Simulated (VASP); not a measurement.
# Band gap of SnS2: cutoff, mesh and cell, part 2 of 2

Aim: test what besides the functional moves the gap of SnS2. The starting structure is a cell with measured lattice constants from the literature and the atomic positions of a computed structure of the Materials Project. The atoms were first relaxed with LDA in that cell, in a run that isn't shown, and the relaxed structure is the one below.

VASP 6.6.1.

Results so far: reference 1.274 eV; cell and atoms relaxed by LDA 1.114 eV; no band path 1.318 eV.

### Step 5. Bands with a cutoff of 500 eV (continued)

Level of this step: LDA; plane waves and PAW (Sn_d, S) (VASP).

OUTCAR, selected parts (step 5):

```text
  Total       -0.4247588     -0.4247588     -0.3270667     -0.0000000      0.0000000      0.0000000
  in kB      -10.0327126    -10.0327126     -7.7252462     -0.0000000      0.0000000      0.0000000
  external PRESSURE =      -9.2635571 kB  Pullay stress =       0.0000000 kB

 POSITION                                       TOTAL-FORCE (eV/Angst)
 -----------------------------------------------------------------------------------
      0.00000      0.00000      0.00000        -0.000000      0.000000      0.000000
      1.82280      1.05239      4.42955         0.000000     -0.000000     -0.013283
     -0.00000      2.10479      1.46385        -0.000000      0.000000      0.013283
 -----------------------------------------------------------------------------------
    total drift:                               -0.000000     -0.000000     -0.000000

  FREE ENERGIE OF THE ION-ELECTRON SYSTEM (eV)
  ---------------------------------------------------
  free  energy   TOTEN  =       -15.0639461316 eV

  energy  without entropy=      -15.0639461316  energy(sigma->0) =      -15.06394613

[... 1 part as in an earlier step ...]

[... 2 further parts left out ...]
[key lines of the parts left out:]
E-fermi :   4.7811
```

With a cutoff of 500 eV the gap is 1.274 eV, +0.000 eV from the reference.

### Step 6. Bands with a 10×10×6 mesh

Against step 2 the input has a 10×10×6 mesh.

Contents of INCAR:

```
SYSTEM = SnS2
PREC = Accurate
ENCUT = 350
EDIFF = 1E-06
NELM = 100
ISMEAR = 0
SIGMA = 0.03
LREAL = .FALSE.
ALGO = Normal
GGA = CA
NBANDS = 26
LORBIT = 11
LWAVE = .FALSE.
LCHARG = .FALSE.
KPAR = 4
LASPH = .TRUE.
```

Contents of POSCAR:

```
SnS2
1.0
    3.6455999082      0.0000000000      0.0000000000
   -1.8227999541      3.1571821325      0.0000000000
    0.0000000000      0.0000000000      5.8934000000
Sn S
1 2
Direct
    0.0000000000      0.0000000000      0.0000000000
    0.6666666667      0.3333333333      0.7516123210
    0.3333333333      0.6666666667      0.2483876790
```

Contents of KPOINTS:

```
Automatic mesh
0
Gamma
10 10 6
0 0 0
```

Contents of KPOINTS_OPT:

```
Line mode
10
Line-mode
Reciprocal
  0.00000000   0.00000000   0.00000000 GAMMA
  0.50000000   0.00000000   0.00000000 M

  0.50000000   0.00000000   0.00000000 M
  0.33333333   0.33333333   0.00000000 K

  0.33333333   0.33333333   0.00000000 K
  0.00000000   0.00000000   0.00000000 GAMMA

  0.00000000   0.00000000   0.00000000 GAMMA
  0.00000000   0.00000000   0.50000000 A

  0.00000000   0.00000000   0.50000000 A
  0.50000000   0.00000000   0.50000000 L

  0.50000000   0.00000000   0.50000000 L
  0.33333333   0.33333333   0.50000000 H

  0.33333333   0.33333333   0.50000000 H
  0.00000000   0.00000000   0.50000000 A

  0.50000000   0.00000000   0.50000000 L
  0.50000000   0.00000000   0.00000000 M

  0.33333333   0.33333333   0.00000000 K
  0.33333333   0.33333333   0.50000000 H
```

The projector-augmented-wave data sets are Sn_d and S (LDA family, release 64).

Launch:

```
$ mpirun -np 4 vasp_std
```

Log:

```text
[... set-up lines as in an earlier step ...]
 entering main loop
       N       E                     dE             d eps       ncg     rms          rms(c)
DAV:   1     0.178257295618E+03    0.17826E+03   -0.92528E+03  4066   0.922E+02
DAV:   2     0.599179395188E+01   -0.17227E+03   -0.16134E+03  4106   0.292E+02
DAV:   3    -0.148983544196E+02   -0.20890E+02   -0.20633E+02  4638   0.874E+01
DAV:   4    -0.155696714023E+02   -0.67132E+00   -0.67044E+00  4608   0.170E+01
[...]
DAV:  10    -0.150627091436E+02    0.39621E-05   -0.24769E-04  4652   0.833E-02    0.651E-02
DAV:  11    -0.150627101256E+02   -0.98204E-06   -0.18613E-05  4356   0.244E-02    0.135E-02
DAV:  12    -0.150627097225E+02    0.40310E-06   -0.13280E-06  3040   0.698E-03
   1 F= -.15062710E+02 E0= -.15062710E+02  d E =-.277091E-11
 Start KPOINTS_OPT (optional k-point list driver)
k-point batch [1-72\90]
       N       E                     dE             ncg
DAV:   1     0.186953494582E+04   -0.33419E+05     4076
DAV:   2    -0.104609877899E+05   -0.12331E+05     4100
DAV:   3    -0.120302567502E+05   -0.15693E+04     4556
DAV:   4    -0.120811934322E+05   -0.50937E+02     4594
[...]
DAV:   8    -0.120825448794E+05   -0.23213E-04     4024
DAV:   9    -0.120825448804E+05   -0.10212E-05     3506
DAV:  10    -0.120825448806E+05   -0.14252E-06     2860
k-point batch [73-90\90]
       N       E                     dE             ncg
DAV:   1     0.257385752274E+05   -0.13640E+05     1016
DAV:   2     0.227198025923E+05   -0.30188E+04     1058
DAV:   3     0.223647426668E+05   -0.35506E+03     1170
DAV:   4     0.223537908669E+05   -0.10952E+02     1142
DAV:   5     0.223534961720E+05   -0.29469E+00     1296
DAV:   6     0.223534877819E+05   -0.83901E-02     1170
DAV:   7     0.223534873698E+05   -0.41206E-03     1402
DAV:   8     0.223534873630E+05   -0.68205E-05      970
DAV:   9     0.223534873626E+05   -0.43373E-06      874
```

Elapsed: 92 s, on 4 MPI ranks of AMD EPYC 7R43, shared host; peak memory 0.74 GiB; 4.8 min of CPU time.

Parts of OUTCAR (step 6):

```text
  Total       -0.4801116     -0.4801116     -0.3804299      0.0000000     -0.0000000     -0.0000000
  in kB      -11.3401340    -11.3401340     -8.9856746      0.0000000     -0.0000000     -0.0000000
  external PRESSURE =     -10.5553142 kB  Pullay stress =       0.0000000 kB

 POSITION                                       TOTAL-FORCE (eV/Angst)
 -----------------------------------------------------------------------------------
      0.00000      0.00000      0.00000         0.000000      0.000000     -0.000000
      1.82280      1.05239      4.42955         0.000000      0.000000     -0.016704
     -0.00000      2.10479      1.46385        -0.000000      0.000000      0.016704
 -----------------------------------------------------------------------------------
    total drift:                                0.000000      0.000000     -0.000000

  FREE ENERGIE OF THE ION-ELECTRON SYSTEM (eV)
  ---------------------------------------------------
  free  energy   TOTEN  =       -15.0627097225 eV

  energy  without entropy=      -15.0627097225  energy(sigma->0) =      -15.06270972

[... 1 part as in an earlier step ...]

[... 2 further parts left out ...]
[key lines of the parts left out:]
E-fermi :   4.6764
```

With a 10×10×6 mesh the gap is 1.274 eV, +0.000 eV from the reference.

### Step 7. The runs compared

```csv
run,gap (eV),change (eV),core minutes
reference,1.274,-,3.8
cell and atoms relaxed by LDA,1.114,-0.16,4.47
no band path,1.318,0.044,1.31
a cutoff of 500 eV,1.274,0.0,7.27
a 10×10×6 mesh,1.274,0.0,6.14
```

Core minutes are wall time times ranks of the run shown, on a shared host.

### Step 8. What came out

```json
{"reference gap": "1.274 eV", "gap with cell and atoms relaxed by LDA": "1.114 eV", "gap with no band path": "1.318 eV", "gap with a cutoff of 500 eV": "1.274 eV", "gap with a 10×10×6 mesh": "1.274 eV"}
```

**Reading.** Among the runs that read a gap along the path, the one with cell and atoms relaxed by LDA moves it most, by -0.160 eV. On finer settings it changes by +0.000 eV with a cutoff of 500 eV and +0.000 eV with a 10×10×6 mesh. Read on the mesh alone, without a band path, the gap comes out +0.044 eV from the reference: such a gap is an upper bound, and here at least one band edge lies off the mesh points. The functional's own error isn't tested here. Further runs on this material are not shown.

[Lines on the potential files, build, host, timing and source positions are cut from VASP's logs without a mark.]

[Logs are printed without paths, hosts, clocks, repeated set-up lines and the standing remarks that a program may print on its own settings, such as how far it seeks lower states.]

[Hosts, paths, dates, database ids (printed as entryN), source tags and the programs' standing remarks are cut or masked in the printed files.]
